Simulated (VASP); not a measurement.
# Ga15NiN16 (a cell with a defect) in VASP: single point with PBEsol+U

Aim: the single point of Ga15NiN16 (a cell with a defect) with PBEsol+U.

Program: VASP 6.6.1. These are calculated values, not measurements. Logs are shortened: lines on timing, memory, paths and dates and some standing lists are left out, and cuts for length are marked.

**1. The structure**

The cell holds a defect, 32 atoms: a = 6.380 Å, b = 6.380 Å, c = 10.378 Å, α = 90.00°, β = 90.00°, γ = 120.00°.

**2. Single point, PBEsol+U**

INCAR

```
PREC = Accurate
ENCUT = 450
EDIFF = 1E-5
ISMEAR = 0
SIGMA = 0.03
LREAL = Auto
LASPH = True
NELM = 120
ALGO = Normal
ISIF = 2
LWAVE = False
LCHARG = False
LMAXMIX = 4
LDAU = True
LDAUTYPE = 2
LDAUL = 2 -1 -1
LDAUU = 5 0 0
LDAUJ = 0 0 0
LDAUPRINT = 1
GGA = PS
LORBIT = 11
KPAR = 4
```

KPOINTS

```
Automatic mesh
0
Gamma
  3 3 2
```

POSCAR

```
Ga15NiN16
1.0
    6.3800000000      0.0000000000      0.0000000000
   -3.1900000000      5.5252420762      0.0000000000
    0.0000000000      0.0000000000     10.3780000000
Ni Ga N
1 15 16
Direct
    0.3333333333      0.1666666667      0.0000000000
    0.3333333333      0.1666666667      0.5000000000
    0.3333333333      0.6666666667      0.0000000000
    0.3333333333      0.6666666667      0.5000000000
    0.8333333333      0.1666666667      0.0000000000
    0.8333333333      0.1666666667      0.5000000000
    0.8333333333      0.6666666667      0.0000000000
    0.8333333333      0.6666666667      0.5000000000
    0.1666666667      0.3333333333      0.2500000000
    0.1666666667      0.3333333333      0.7500000000
    0.1666666667      0.8333333333      0.2500000000
    0.1666666667      0.8333333333      0.7500000000
    0.6666666667      0.3333333333      0.2500000000
    0.6666666667      0.3333333333      0.7500000000
    0.6666666667      0.8333333333      0.2500000000
    0.6666666667      0.8333333333      0.7500000000
    0.3333333333      0.1666666667      0.1875000000
    0.3333333333      0.1666666667      0.6875000000
    0.3333333333      0.6666666667      0.1875000000
    0.3333333333      0.6666666667      0.6875000000
    0.8333333333      0.1666666667      0.1875000000
    0.8333333333      0.1666666667      0.6875000000
    0.8333333333      0.6666666667      0.1875000000
    0.8333333333      0.6666666667      0.6875000000
    0.1666666667      0.3333333333      0.4375000000
    0.1666666667      0.3333333333      0.9375000000
    0.1666666667      0.8333333333      0.4375000000
    0.1666666667      0.8333333333      0.9375000000
    0.6666666667      0.3333333333      0.4375000000
    0.6666666667      0.3333333333      0.9375000000
    0.6666666667      0.8333333333      0.4375000000
    0.6666666667      0.8333333333      0.9375000000
```

Potentials or basis: VASP PAW PBE potentials, release 64 (Ni, Ga_d, N).

Run with:

```bash
$ cat potpaw_PBE.64/Ni/POTCAR potpaw_PBE.64/Ga_d/POTCAR potpaw_PBE.64/N/POTCAR > POTCAR
$ mpirun -np 4 vasp_std > vasp.out
```

OUTCAR:

```text
PREC = Accurate
   ENCUT = 450
   EDIFF = 1E-5
   ISMEAR = 0
   LREAL = Auto
   LASPH = True
   NELM = 120
   ISIF = 2
   GGA = PS
   LORBIT = 11

 ion  position               nearest neighbor table
   1  0.333  0.167  0.000-  17 1.95  26 1.95  30 1.95  28 1.95
   2  0.333  0.167  0.500-  18 1.95  25 1.95  29 1.95  27 1.95
   3  0.333  0.667  0.000-  19 1.95  28 1.95  32 1.95  26 1.95
   4  0.333  0.667  0.500-  20 1.95  27 1.95  31 1.95  25 1.95
   5  0.833  0.167  0.000-  21 1.95  30 1.95  26 1.95  32 1.95
   6  0.833  0.167  0.500-  22 1.95  29 1.95  25 1.95  31 1.95
[... 24 lines left out ...]
  31  0.667  0.833  0.438-  15 1.95   8 1.95   4 1.95   6 1.95
  32  0.667  0.833  0.938-  16 1.95   7 1.95   3 1.95   5 1.95

  LATTYP: Found a hexagonal cell.
 ALAT       =     6.3800000000
 C/A-ratio  =     1.6266457680

  Lattice vectors:

 A1 = (   6.3800000000,   0.0000000000,   0.0000000000)
 A2 = (  -3.1900000000,   5.5252420762,   0.0000000000)
 A3 = (   0.0000000000,   0.0000000000,  10.3780000000)

Analysis of symmetry for initial positions (statically):
=====================================================================
 Subroutine PRICEL returns:
 Original cell was already a primitive cell.

 Routine SETGRP: Setting up the symmetry group for a
 hexagonal supercell.

 Subroutine GETGRP returns: Found  6 space group operations
 (whereof  2 operations were pure point group operations)
 out of a pool of 24 trial point group operations.

The static configuration has the point symmetry C_1h.
 The point group associated with its full space group is C_3v.

Analysis of symmetry for dynamics (positions and initial velocities):
=====================================================================
 Subroutine PRICEL returns:
 Original cell was already a primitive cell.

 Routine SETGRP: Setting up the symmetry group for a
 hexagonal supercell.

 Subroutine GETGRP returns: Found  6 space group operations
 (whereof  2 operations were pure point group operations)
 out of a pool of 24 trial point group operations.

The dynamic configuration has the point symmetry C_1h.
 The point group associated with its full space group is C_3v.

 Subroutine INISYM returns: Found  6 space group operations
 (whereof  2 operations are pure point group operations),
 and found     1 'primitive' translations

----------------------------------------------------------------------------------------

                                     Primitive cell

  volume of cell :     365.8353

  direct lattice vectors                    reciprocal lattice vectors
     6.380000000  0.000000000  0.000000000     0.156739812  0.090493773  0.000000000
    -3.190000000  5.525242076  0.000000000     0.000000000  0.180987545  0.000000000
     0.000000000  0.000000000 10.378000000     0.000000000  0.000000000  0.096357680

  length of vectors
     6.380000000  6.380000000 10.378000000     0.180987545  0.180987545  0.096357680

  position of ions in fractional coordinates (direct lattice)
     0.333333333  0.166666667  0.000000000
     0.333333333  0.166666667  0.500000000
     0.333333333  0.666666667  0.000000000
     0.333333333  0.666666667  0.500000000
     0.833333333  0.166666667  0.000000000
     0.833333333  0.166666667  0.500000000
[... 24 lines left out ...]
     0.666666667  0.833333333  0.437500000
     0.666666667  0.833333333  0.937500000

  ion indices of the primitive-cell ions
   primitive index   ion index
                 1           1
                 2           2
                 3           3
                 4           4
                 5           5
                 6           6
[... 24 lines left out ...]
                31          31
                32          32

----------------------------------------------------------------------------------------

 KPOINTS: Automatic mesh

[... 59 lines left out ...]
   NELECT =     285.0000    total number of electrons
   NUPDOWN=      -1.0000    fix difference up-down
   EMIN   =  10.00;   EMAX   =-10.00  energy-range for DOS
   EFERMI =   0.00;   METHOD = LEGACY
   ISMEAR =     0;   SIGMA  =   0.03  broadening in eV -4-tet -1-fermi 0-gaus
   EFERMI_NEDOS =   21; number of points for ismear=-14 and -15
   IALGO  =     38    algorithm
   IMIX   =      4    mixing-type and parameters
     AMIX     =   0.40;   BMIX     =  1.00
     AMIX_MAG =   1.60;   BMIX_MAG =  1.00
  volume/ion in A,a.u.               =      11.43        77.15
  Fermi-wavevector in a.u.,A,eV,Ry     =   1.506357  2.846602 30.873133  2.269111
  Thomas-Fermi vector in A             =   2.617085
   LORBIT       =     11    0 simple, 1 ext, 2 COOP (PROOUT), +10 PAW based schemes
 LDA+U is selected, type is set to LDAUTYPE =  2
   angular momentum for each species LDAUL =     2   -1   -1
   U (eV)           for each species LDAUU =   5.0  0.0  0.0
   J (eV)           for each species LDAUJ =   0.0  0.0  0.0
   GGA     = PS    functional components
   LHFCALC =     F    Hartree Fock is set to
   AEXX    =    0.0000 exact exchange contribution
   IVDW    =     0    specifies the selected vdW correction
   LEPSILON=     F    determine dielectric tensor
   LRPA    =     F    only Hartree local field effects (RPA)
 non-spin polarized calculation
 Gauss-broadening in eV      SIGMA  =   0.03
  energy-cutoff  :      450.00
  volume of cell :      365.84
 maximum number of plane-waves:      7950
 NGX is ok and might be reduce to    48
   NGX = 23   NGY = 23   NGZ = 35

atom =   1  type =  1  l = 2

 onsite density matrix

spin component  1

  0.8548 -0.0000 -0.0000  0.0753 -0.0000
 -0.0000  0.9228  0.0000  0.0000  0.0753
 -0.0000  0.0000  0.6953 -0.0000  0.0000
  0.0753  0.0000 -0.0000  0.9228  0.0000
 -0.0000  0.0753  0.0000  0.0000  0.8548

spin component  2

  0.8548 -0.0000 -0.0000  0.0753 -0.0000
 -0.0000  0.9228  0.0000  0.0000  0.0753
 -0.0000  0.0000  0.6953 -0.0000  0.0000
  0.0753  0.0000 -0.0000  0.9228  0.0000
 -0.0000  0.0753  0.0000  0.0000  0.8548

 occupancies and eigenvectors

  o =  0.6953  v =  0.0000 -0.0000 -1.0000 -0.0000  0.0000  0.0000  0.0000  0.0000  0.0000  0.0000      0.0000  0.0000  0.0000  0.0000  0.0000  0.0000  0.0000  0.0000  0.0000  0.0000
  o =  0.6953  v =  0.0000  0.0000  0.0000  0.0000  0.0000  0.0000 -0.0000 -1.0000 -0.0000  0.0000      0.0000  0.0000  0.0000  0.0000  0.0000  0.0000  0.0000  0.0000  0.0000  0.0000
  o =  0.8062  v =  0.0000  0.0000  0.0000  0.0000  0.0000 -0.8401  0.0000 -0.0000  0.5424 -0.0000      0.0000  0.0000  0.0000  0.0000  0.0000  0.0000  0.0000  0.0000  0.0000  0.0000
  o =  0.8062  v = -0.8401  0.0000 -0.0000  0.5424 -0.0000  0.0000  0.0000  0.0000  0.0000  0.0000      0.0000  0.0000  0.0000  0.0000  0.0000  0.0000  0.0000  0.0000  0.0000  0.0000
  o =  0.8062  v =  0.0000 -0.5424  0.0000  0.0000  0.8401  0.0000  0.0000  0.0000  0.0000  0.0000      0.0000  0.0000  0.0000  0.0000  0.0000  0.0000  0.0000  0.0000  0.0000  0.0000
  o =  0.8062  v =  0.0000  0.0000  0.0000  0.0000  0.0000  0.0000 -0.5424  0.0000  0.0000  0.8401      0.0000  0.0000  0.0000  0.0000  0.0000  0.0000  0.0000  0.0000  0.0000  0.0000
  o =  0.9714  v =  0.5424  0.0000 -0.0000  0.8401 -0.0000  0.0000  0.0000  0.0000  0.0000  0.0000      0.0000  0.0000  0.0000  0.0000  0.0000  0.0000  0.0000  0.0000  0.0000  0.0000
  o =  0.9714  v =  0.0000  0.0000  0.0000  0.0000  0.0000  0.5424  0.0000 -0.0000  0.8401 -0.0000      0.0000  0.0000  0.0000  0.0000  0.0000  0.0000  0.0000  0.0000  0.0000  0.0000
  o =  0.9714  v =  0.0000  0.8401  0.0000  0.0000  0.5424  0.0000  0.0000  0.0000  0.0000  0.0000      0.0000  0.0000  0.0000  0.0000  0.0000  0.0000  0.0000  0.0000  0.0000  0.0000
  o =  0.9714  v =  0.0000  0.0000  0.0000  0.0000  0.0000  0.0000  0.8401  0.0000  0.0000  0.5424      0.0000  0.0000  0.0000  0.0000  0.0000  0.0000  0.0000  0.0000  0.0000  0.0000

 number of electron     285.0000014 magnetization

 Free energy of the ion-electron system (eV)
  ---------------------------------------------------
  ext. energy  EPLUGINS =         0.00000000
  ---------------------------------------------------
  free energy    TOTEN  =      -206.02769119 eV

  energy without entropy =     -206.01545121  energy(sigma->0) =     -206.02157120

 E-fermi :   5.9218     XC(G=0): -11.8778

 val. band max:        5.9181584315   @ k =   0.3333  -0.0000   0.5000
 cond. band min:       5.9234911937   @ k =   0.3333   0.3333   0.0000
 fundamental gap:      0.0053327623
 Fermi energy:         5.9218314875

 k-point     1 :       0.0000    0.0000    0.0000
  band No.  band energies     occupation
      1     -10.8256      2.00000
      2     -10.2689      2.00000
      3     -10.2033      2.00000
      4      -9.9354      2.00000
      5      -9.9354      2.00000
      6      -9.9157      2.00000
[... 931 lines left out ...]
    153      11.6456      0.00000
    154      11.6511      0.00000
 [bands above 154 left out]

------------------------ aborting loop because EDIFF is reached ----------------------------------------

  FORCE on cell =-STRESS in cart. coord.  units (eV):
  Direction    XX          YY          ZZ          XY          YZ          ZX
  --------------------------------------------------------------------------------------
  -------------------------------------------------------------------------------------
  Total       -8.4136597     -8.4136597     -5.1020146      0.0000000      0.0000000      0.0000000
  in kB      -36.8476561    -36.8476561    -22.3442933      0.0000000      0.0000000      0.0000000
  external PRESSURE =     -32.0132018 kB  Pullay stress =       0.0000000 kB

 VOLUME and BASIS-vectors are now :
 -----------------------------------------------------------------------------
  energy-cutoff  :      450.00
  volume of cell :      365.84
      direct lattice vectors                 reciprocal lattice vectors
     6.380000000  0.000000000  0.000000000     0.156739812  0.090493773  0.000000000
    -3.190000000  5.525242076  0.000000000     0.000000000  0.180987545  0.000000000
     0.000000000  0.000000000 10.378000000     0.000000000  0.000000000  0.096357680

 POSITION                                       TOTAL-FORCE (eV/Angst)
 -----------------------------------------------------------------------------------
      1.59500      0.92087      0.00000        -0.000000      0.000000     -0.186628
      1.59500      0.92087      5.18900        -0.000000      0.000000     -0.098285
     -0.00000      3.68349      0.00000         0.118298      0.068299      0.034596
     -0.00000      3.68349      5.18900         0.029181      0.016848     -0.155630
      4.78500      0.92087      0.00000         0.000000     -0.136599      0.034596
      4.78500      0.92087      5.18900        -0.000000     -0.033695     -0.155630
[... 24 lines left out ...]
      1.59500      4.60437      4.54038        -0.000000      0.000000      0.165026
      1.59500      4.60437      9.72938        -0.000000      0.000000      0.048171
 -----------------------------------------------------------------------------------
    total drift:                               -0.000010     -0.000008      0.007995

  FREE ENERGIE OF THE ION-ELECTRON SYSTEM (eV)
  ---------------------------------------------------
  free  energy   TOTEN  =      -206.0276911911 eV

  energy  without entropy=     -206.0154512105  energy(sigma->0) =     -206.02157120

 total charge

# of ion       s       p       d       tot
------------------------------------------
    1        0.459   0.531   8.467   9.458
    2        0.789   0.903  10.181  11.872
    3        0.792   0.897  10.175  11.864
    4        0.790   0.902  10.180  11.871
    5        0.792   0.897  10.175  11.864
    6        0.790   0.902  10.180  11.871
[... 24 lines left out ...]
   31        1.223   2.493   0.000   3.716
   32        1.223   2.490   0.000   3.713
--------------------------------------------------
tot         31.961  53.612 161.137 246.710
```

Wall time 2.6 min (4 MPI ranks of Intel Xeon 6975P-C (Granite Rapids), shared host); peak memory 0.52 GiB.

What came out:

| Property | Result |
| --- | --- |
| Free energy | -206.0277 eV |
| Largest force | 0.494 eV/Å |
| Band gap on the k mesh | none (metal or under the smearing width) |
| Valence electrons inside the program's atomic spheres | Ni 9.46; Ga 11.87, 11.86; N 3.67, 3.71, 3.66, 3.72 |

Forces in eV/Å, atoms in the order of the input:
```
Ni   0.000  0.000 -0.187
Ga   0.000  0.000 -0.098
Ga   0.118  0.068  0.035
Ga   0.029  0.017 -0.156
Ga   0.000 -0.137  0.035
Ga   0.000 -0.034 -0.156
Ga  -0.118  0.068  0.035
Ga  -0.029  0.017 -0.156
Ga  -0.010  0.006 -0.365
Ga   0.089 -0.052 -0.052
Ga   0.000 -0.011 -0.365
Ga   0.000  0.103 -0.052
Ga   0.010  0.006 -0.365
Ga  -0.089 -0.052 -0.052
Ga   0.000  0.000 -0.216
Ga   0.000  0.000 -0.030
N    0.000  0.000 -0.412
N    0.000  0.000  0.004
N   -0.022 -0.013  0.147
N    0.013  0.008  0.086
N    0.000  0.025  0.147
N    0.000 -0.015  0.086
N    0.022 -0.013  0.147
N   -0.013  0.008  0.086
N    0.005 -0.003  0.160
N    0.267 -0.154  0.387
N    0.000  0.005  0.160
N    0.000  0.308  0.387
N   -0.005 -0.003  0.160
N   -0.267 -0.154  0.387
N    0.000  0.000  0.165
N    0.000  0.000  0.048
```

Levels at points of the mesh, in eV from the Fermi level:
| k point | band 140 | band 141 | band 142 | band 143 | band 144 | band 145 |
| --- | --- | --- | --- | --- | --- | --- |
| (0.00, 0.00, 0.00) | -0.99 | -0.99 | 0.04 | 0.34 | 0.34 | 1.14 |
| (0.00, 0.00, 0.50) | -0.96 | -0.96 | -0.29 | 0.33 | 0.33 | 2.26 |

Eigenvalues of the final occupation matrices:
```
    site  spin  trace               eigenvalues
site 1 d     1   4.25  0.70 0.81 0.81 0.97 0.97
site 1 d     2   4.25  0.70 0.81 0.81 0.97 0.97
```

Caveat: the k mesh is coarse (spacing up to 0.38 Å⁻¹), so the values aren't converged; the cutoff is under 1.25 times the usual one of these potentials, so pressure, stress and relaxed cells hold a basis-set (Pulay) error; the PAW data sets were made with another functional, which shifts forces and pressure a little; the cell's inner coordinates are idealised or old, which leaves forces on the atoms; the run has no spin polarisation; U without spin polarisation on a metal has little footing. Spin polarisation is off, so any magnetic state and its effect on volume and gap are missing.
